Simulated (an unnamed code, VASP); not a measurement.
# Cross-check of TaC between VASP and the unnamed code, part 2 of 2

Wanted: the spread between two codes on one cell, functional and k mesh. The cell is taken from a series of runs on this material, whose earlier steps may have relaxed, scaled, displaced or heated it; both programs get it as it stands.

VASP 6.6.1 and the unnamed code.

So far: The structure; the unnamed code: zone-centre phonons, LDA.

### 3. VASP: zone-centre phonons, LDA

Level of this step: LDA; plane waves and PAW (C, Ta_pv) (VASP).

The same cell, functional (in two slightly different forms), mesh and smearing now go to VASP, with its own data sets.

Lines of VASP's logs that name or quote its potential files are left out.

Input file INCAR:

```
SYSTEM = TaC
PREC = Accurate
ENCUT = 600
EDIFF = 1E-08
NELM = 120
ISMEAR = 1
SIGMA = 0.2
LREAL = .FALSE.
ALGO = Normal
GGA = CA
NBANDS = 13
LASPH = .TRUE.
LORBIT = 11
LWAVE = .FALSE.
LCHARG = .FALSE.
ISIF = 2
IBRION = 8
GGA_COMPAT = .FALSE.
KPAR = 2
```

Input file POSCAR:

```
TaC
1.0
   -0.0638187938      2.1824278001      2.2132928040
    2.1824278001     -0.0638187938      2.2132928040
    2.1186090063      2.1186090063      0.0000000000
C Ta
1 1
Direct
    0.5000000000      0.5000000000      0.5000000000
    0.0000000000      0.0000000000      0.0000000000
```

Input file KPOINTS:

```
Automatic mesh
0
Gamma
16 16 16
0 0 0
```

The projector-augmented-wave data sets are C and Ta_pv (LDA family, release 64).

The run is started by

```
$ mpirun -np 2 vasp_std
```

Numbers of over 12 decimals in the logs are rounded to 6 here.

The log of the run:

```text
[banner, memory and clock lines left out]
running    2 mpi-ranks, on    1 nodes
 distrk:  each k-point on    1 cores,    2 groups
 distr:  one band on    1 cores,    1 groups

 POSCAR found type information on POSCAR C Ta
 POSCAR found :  2 types and       2 ions
 LDA part: xc-table for (Slater(with rela. corr.)+CA(PZ))
 , standard interpolation
 POSCAR, INCAR and KPOINTS ok, starting setup
 FFT: planning ... GRIDC
 FFT: planning ... GRID_SOFT
 FFT: planning ... GRID
 WAVECAR not read
 entering main loop
       N       E                     dE             d eps       ncg     rms          rms(c)
DAV:   1     0.863090284962E+02    0.86309E+02   -0.86606E+03 16154   0.127E+03
DAV:   2    -0.246989182401E+02   -0.11101E+03   -0.10601E+03 19049   0.319E+02
DAV:   3    -0.276975480623E+02   -0.29986E+01   -0.29631E+01 20035   0.467E+01
DAV:   4    -0.277200501002E+02   -0.22502E-01   -0.22485E-01 17771   0.434E+00
DAV:   5    -0.277202025712E+02   -0.15247E-03   -0.15247E-03 19958   0.332E-01    0.267E+01
DAV:   6    -0.243039601612E+02    0.34162E+01   -0.91440E+00 18898   0.273E+01    0.996E+00
DAV:   7    -0.242613851002E+02    0.42575E-01   -0.45471E-01 18906   0.530E+00    0.637E+00
DAV:   8    -0.242295479659E+02    0.31837E-01   -0.99140E-02 19211   0.223E+00    0.106E+00
DAV:   9    -0.242245414011E+02    0.50066E-02   -0.12971E-02 18871   0.711E-01    0.113E-01
DAV:  10    -0.242245200279E+02    0.21373E-04   -0.67687E-04 19655   0.313E-01    0.410E-02
DAV:  11    -0.242244769909E+02    0.43037E-04   -0.87017E-05 19351   0.812E-02    0.747E-03
DAV:  12    -0.242244775437E+02   -0.55281E-06   -0.75781E-06 19251   0.246E-02    0.460E-03
DAV:  13    -0.242244774556E+02    0.88190E-07   -0.86356E-08 20085   0.269E-03    0.295E-03
DAV:  14    -0.242244774283E+02    0.27213E-07   -0.72265E-08 19466   0.201E-03    0.264E-04
DAV:  15    -0.242244774282E+02    0.12619E-09   -0.16362E-09  9838   0.372E-04
   1 F= -.24224477E+02 E0= -.24224983E+02  d E =0.151809E-02
 Linear response reoptimize wavefunctions to high precision
DAV:   1    -0.242244774282E+02    0.59117E-11   -0.18231E-10 11163   0.120E-04
 Linear response DOF=           4
 Linear response progress:
  Degree of freedom:   1/  4
       N       E                     dE             d eps       ncg     rms          rms(c)
RMM:   1    -0.126233968768E+00   -0.12623E+00    0.19233E-02 63153   0.223E+00
RMM:   2    -0.120514678332E+00    0.57193E-02   -0.36349E-03 49503   0.422E-01    0.166E-01
RMM:   3    -0.120760839799E+00   -0.24616E-03   -0.10089E-03 43946   0.198E-01    0.770E-02
RMM:   4    -0.121662003568E+00   -0.90116E-03   -0.52575E-04 46335   0.137E-01    0.167E-02
RMM:   5    -0.121695560763E+00   -0.33557E-04   -0.21263E-05 51543   0.356E-02    0.373E-03
RMM:   6    -0.121710187492E+00   -0.14627E-04   -0.18368E-06 53222   0.820E-03    0.136E-03
RMM:   7    -0.121700513861E+00    0.96736E-05   -0.16882E-07 53624   0.238E-03    0.243E-04
RMM:   8    -0.121702803044E+00   -0.22892E-05   -0.31711E-08 55321   0.802E-04    0.118E-04
RMM:   9    -0.121701888416E+00    0.91463E-06   -0.10362E-08 54503   0.284E-04    0.167E-05
RMM:  10    -0.121701761056E+00    0.12736E-06   -0.15075E-08 59879   0.958E-05    0.674E-06
RMM:  11    -0.121701818943E+00   -0.57887E-07   -0.11270E-08 56750   0.347E-05    0.275E-06
RMM:  12    -0.121701838736E+00   -0.19793E-07    0.14504E-09 55857   0.162E-05    0.884E-07
RMM:  13    -0.121701831524E+00    0.72118E-08   -0.38871E-09 43075   0.946E-06    0.643E-07
 first order change of Fermi-energy   0.37615E-05
 force on displaced ion       1 direction 1 : -15.570  -0.175   0.000
 Linear response progress:
  Degree of freedom:   2/  4
       N       E                     dE             d eps       ncg     rms          rms(c)
RMM:   1    -0.124268467408E+00   -0.12427E+00    0.30268E-02 35555   0.217E+00
RMM:   2    -0.119735418684E+00    0.45330E-02   -0.34225E-03 27844   0.407E-01    0.162E-01
RMM:   3    -0.119981856820E+00   -0.24644E-03   -0.94458E-04 24521   0.192E-01    0.749E-02
RMM:   4    -0.120862349722E+00   -0.88049E-03   -0.49980E-04 25663   0.134E-01    0.160E-02
RMM:   5    -0.120886886698E+00   -0.24537E-04   -0.19234E-05 29048   0.335E-02    0.351E-03
RMM:   6    -0.120896271319E+00   -0.93846E-05   -0.14213E-06 29643   0.739E-03    0.117E-03
RMM:   7    -0.120887532283E+00    0.87390E-05   -0.17992E-07 30061   0.215E-03    0.222E-04
RMM:   8    -0.120889785086E+00   -0.22528E-05   -0.64439E-08 30418   0.736E-04    0.108E-04
RMM:   9    -0.120888519461E+00    0.12656E-05   -0.16253E-08 29318   0.282E-04    0.141E-05
RMM:  10    -0.120888433362E+00    0.86099E-07   -0.19886E-08 33215   0.925E-05    0.795E-06
RMM:  11    -0.120888523428E+00   -0.90066E-07   -0.12662E-08 30406   0.353E-05    0.150E-06
RMM:  12    -0.120888539041E+00   -0.15613E-07   -0.15953E-10 31535   0.156E-05    0.642E-07
RMM:  13    -0.120888540590E+00   -0.15490E-08   -0.22611E-09 21551   0.853E-06    0.298E-07
 first order change of Fermi-energy   0.60872E-04
 force on displaced ion       1 direction 3 :  -0.000  -0.000 -12.924
 Linear response progress:
  Degree of freedom:   3/  4
       N       E                     dE             d eps       ncg     rms          rms(c)
RMM:   1    -0.137362047605E+00   -0.13736E+00    0.10896E+01 29159   0.260E+01
RMM:   2    -0.167168527406E+00   -0.29806E-01   -0.28861E-02 45962   0.159E+00    0.125E-01
RMM:   3    -0.166157800825E+00    0.10107E-02   -0.14440E-03 53168   0.262E-01    0.608E-02
RMM:   4    -0.165447731413E+00    0.71007E-03   -0.25050E-04 57556   0.114E-01    0.215E-02
RMM:   5    -0.165244548199E+00    0.20318E-03   -0.26834E-05 58355   0.291E-02    0.421E-03
RMM:   6    -0.165236062904E+00    0.84853E-05   -0.43394E-06 57532   0.964E-03    0.107E-03
RMM:   7    -0.165232406246E+00    0.36567E-05   -0.24935E-06 60165   0.326E-03    0.386E-04
RMM:   8    -0.165233578126E+00   -0.11719E-05   -0.13071E-06 60366   0.138E-03    0.138E-04
RMM:   9    -0.165234870679E+00   -0.12926E-05   -0.85012E-07 58725   0.650E-04    0.469E-05
RMM:  10    -0.165235390426E+00   -0.51975E-06   -0.42414E-07 56774   0.366E-04    0.179E-05
RMM:  11    -0.165235585205E+00   -0.19478E-06   -0.23490E-07 61432   0.198E-04    0.754E-06
RMM:  12    -0.165235582047E+00    0.31577E-08   -0.13181E-07 58936   0.114E-04    0.223E-06
RMM:  13    -0.165235564139E+00    0.17909E-07   -0.79914E-08 60428   0.683E-05    0.453E-06
RMM:  14    -0.165235581963E+00   -0.17824E-07   -0.45101E-08 52995   0.442E-05    0.412E-06
RMM:  15    -0.165235603523E+00   -0.21560E-07   -0.28680E-08 53960   0.317E-05    0.306E-06
RMM:  16    -0.165235611680E+00   -0.81577E-08   -0.17890E-08 49394   0.222E-05    0.285E-06
 first order change of Fermi-energy   0.34405E-03
 force on displaced ion       2 direction 1 : -15.573  -0.175   0.000
 Linear response progress:
  Degree of freedom:   4/  4
       N       E                     dE             d eps       ncg     rms          rms(c)
RMM:   1    -0.140302548417E+00   -0.14030E+00    0.10691E+01 16709   0.256E+01
RMM:   2    -0.169240572716E+00   -0.28938E-01   -0.28794E-02 25654   0.159E+00    0.115E-01
RMM:   3    -0.168298005901E+00    0.94257E-03   -0.12732E-03 29745   0.254E-01    0.562E-02
RMM:   4    -0.167646911982E+00    0.65109E-03   -0.19625E-04 32028   0.104E-01    0.205E-02
RMM:   5    -0.167440035421E+00    0.20688E-03   -0.21347E-05 32200   0.268E-02    0.380E-03
RMM:   6    -0.167437601740E+00    0.24337E-05   -0.43379E-06 31942   0.919E-03    0.100E-03
RMM:   7    -0.167435276495E+00    0.23252E-05   -0.20683E-07 33483   0.311E-03    0.370E-04
RMM:   8    -0.167436541105E+00   -0.12646E-05   -0.55529E-08 33068   0.134E-03    0.106E-04
RMM:   9    -0.167437511953E+00   -0.97085E-06   -0.12445E-07 32164   0.620E-04    0.462E-05
RMM:  10    -0.167437985618E+00   -0.47366E-06   -0.68609E-08 32842   0.332E-04    0.178E-05
RMM:  11    -0.167438168054E+00   -0.18244E-06   -0.18544E-08 33323   0.185E-04    0.460E-06
RMM:  12    -0.167438201216E+00   -0.33162E-07   -0.20446E-08 35130   0.102E-04    0.185E-06
RMM:  13    -0.167438197777E+00    0.34389E-08   -0.73860E-09 29521   0.616E-05    0.297E-06
 first order change of Fermi-energy   0.15038E-03
 force on displaced ion       2 direction 3 :  -0.000  -0.000 -12.925
 Linear response finished
```

Parts of OUTCAR (step 3):

```text
ion  position               nearest neighbor table
   1  0.500  0.500  0.500-   2 2.18   2 2.18   2 2.18   2 2.18   2 2.21   2 2.21
   2  0.000  0.000  0.000-   1 2.18   1 2.18   1 2.18   1 2.18   1 2.21   1 2.21

  LATTYP: Found a body centered orthorhombic cell.
 ALAT       =     2.9961655901
 B/A-ratio  =     1.0602459384
 C/A-ratio  =     1.4774168766

 Subroutine GETGRP returns: Found  8 space group operations
 (whereof  8 operations were pure point group operations)

The static configuration has the point symmetry D_2h.

 Found    621 irreducible k-points:

   k-points           NKPTS =    621   k-points in BZ     NKDIM =    621   number of bands    NBANDS=     13

   dimension x,y,z NGX =    28 NGY =   28 NGZ =   24
   dimension x,y,z NGXF=    56 NGYF=   56 NGZF=   48

   ENCUT  =  600.0 eV  44.10 Ry    6.64 a.u.   6.21  6.21  5.98*2*pi/ulx,y,z

   NELECT =      15.0000    total number of electrons

 k-points in reciprocal lattice and weights: Automatic mesh
   0.00000000  0.00000000  0.00000000       0.000
   0.06250000 -0.00000000  0.00000000       0.001
   0.12500000 -0.00000000  0.00000000       0.001
   0.18750000 -0.00000000  0.00000000       0.001
   0.25000000 -0.00000000  0.00000000       0.001
   0.31250000  0.00000000  0.00000000       0.001
   0.37500000 -0.00000000  0.00000000       0.001
   0.43750000 -0.00000000  0.00000000       0.001
   0.50000000 -0.00000000  0.00000000       0.000
[...]
0.25000000  0.25000000  0.50000000       0.000
  -0.25000000  0.25000000  0.50000000       0.000

 average (electrostatic) potential at core
       1 -50.3879       2 -34.9554

  Total        1.8074543      1.8074543      0.2371039      1.5531062      0.0000000      0.0000000
  in kB      137.4677417    137.4677417     18.0331715    118.1230448      0.0000000      0.0000000
  external PRESSURE =      97.6562183 kB  Pullay stress =       0.0000000 kB

  energy-cutoff  :      600.00
  volume of cell :       21.07
      direct lattice vectors                 reciprocal lattice vectors
    -0.063818794  2.182427800  2.213292804    -0.222593548  0.222593548  0.225907751
     2.182427800 -0.063818794  2.213292804     0.222593548 -0.222593548  0.225907751
     2.118609006  2.118609006  0.000000000     0.236003906  0.236003906 -0.225907751

 POSITION                                       TOTAL-FORCE (eV/Angst)
 -----------------------------------------------------------------------------------
      2.11861      2.11861      2.21329        -0.000000      0.000000      0.000000
      0.00000      0.00000      0.00000         0.000000     -0.000000     -0.000000
 -----------------------------------------------------------------------------------
    total drift:                                0.000000      0.000000      0.000000

 Eigenvectors and eigenvalues of the dynamical matrix
 ----------------------------------------------------

   1 f  =   18.483670 THz   116.136323 2PiTHz  616.548863 cm-1    76.442282 meV
             X         Y         Z           dx          dy          dz
      2.118609  2.118609  2.213293    -0.684741   -0.684741   -0.000000
      0.000000  0.000000  0.000000     0.176435    0.176435    0.000000

   2 f  =   18.277223 THz   114.839178 2PiTHz  609.662531 cm-1    75.588486 meV
             X         Y         Z           dx          dy          dz
      2.118609  2.118609  2.213293    -0.684741    0.684741   -0.000000
      0.000000  0.000000  0.000000     0.176436   -0.176436    0.000000

   3 f  =   16.746523 THz   105.221509 2PiTHz  558.603888 cm-1    69.258024 meV
             X         Y         Z           dx          dy          dz
      2.118609  2.118609  2.213293    -0.000000   -0.000000    0.968375
      0.000000  0.000000  0.000000     0.000000    0.000000   -0.249501

   4 f/i=    0.000154 THz     0.000965 2PiTHz    0.005123 cm-1     0.000635 meV
             X         Y         Z           dx          dy          dz
      2.118609  2.118609  2.213293    -0.000000   -0.000000   -0.249501
      0.000000  0.000000  0.000000    -0.000000   -0.000000   -0.968375

   5 f/i=    0.000478 THz     0.003003 2PiTHz    0.015941 cm-1     0.001976 meV
             X         Y         Z           dx          dy          dz
      2.118609  2.118609  2.213293    -0.176436   -0.176435    0.000000
      0.000000  0.000000  0.000000    -0.684742   -0.684740    0.000000

   6 f/i=    0.000496 THz     0.003115 2PiTHz    0.016535 cm-1     0.002050 meV
             X         Y         Z           dx          dy          dz
      2.118609  2.118609  2.213293     0.176436   -0.176437    0.000000
      0.000000  0.000000  0.000000     0.684740   -0.684742    0.000000

 ELASTIC MODULI CONTR FROM IONIC RELAXATION (kBar)
 Direction    XX          YY          ZZ          XY          YZ          ZX
 --------------------------------------------------------------------------------
 XX           0.0000      0.0000      0.0000      0.0000      0.0000      0.0000
 YY           0.0000      0.0000      0.0000      0.0000      0.0000      0.0000
 ZZ           0.0000      0.0000      0.0000      0.0000      0.0000      0.0000
 XY           0.0000      0.0000      0.0000      0.0000      0.0000      0.0000
 YZ           0.0000      0.0000      0.0000      0.0000      0.0000      0.0000
 ZX           0.0000      0.0000      0.0000      0.0000      0.0000      0.0000
 --------------------------------------------------------------------------------
```

This run has no spin polarisation. Its electron count is odd, so without a moment it is a metal by construction.

### 4. Side by side

Known differences besides the potentials themselves: the two LDA forms differ slightly; the data sets hold 17 valence electrons in the unnamed code (on its PAW soft_1 files) and 15 in VASP; the cutoff is 420 eV in the unnamed code and 600 eV in VASP; VASP's log shows a relativistic correction to its local exchange, the unnamed code's none. Total energies have different zeros and are not compared.

Both answers:

| quantity | unnamed code | VASP | difference |
| --- | --- | --- | --- |
| optical mode 1 (cm⁻¹) | 556.7 | 558.6 | -0.34 % |
| optical mode 2 (cm⁻¹) | 607.0 | 609.7 | -0.44 % |
| optical mode 3 (cm⁻¹) | 615.0 | 616.5 | -0.24 % |

Modes are paired by rising frequency, not by their patterns, so a pair may set unlike modes beside each other; they are those without the splitting of longitudinal modes.

### 5. What came out

| Property | Result |
| --- | --- |
| r.m.s. difference of the optical zone-centre modes, each program's sorted by frequency (zone-centre phonons, LDA) | 2.1 cm⁻¹ |

In words: The r.m.s. difference of the optical zone-centre modes, each program's sorted by frequency is 2.1 cm⁻¹ (zone-centre phonons, LDA). The data sets hold unlike numbers of valence electrons (17 in the unnamed code and 15 in VASP), so part of the differences may come from the potentials. How closely two codes agree says nothing of how well the functional describes the real material.

[Lines on the potential files, build, host, timing and source positions are cut from VASP's logs without a mark.]

[Logs are printed without paths, hosts, clocks, repeated set-up lines and the standing remarks that a program may print on its own settings, such as how far it seeks lower states.]

[Hosts, paths, dates, database ids (printed as entryN), source tags and the programs' standing remarks are cut or masked in the printed files.]

[VASP runs that did not converge can be left out without a line of their own.]
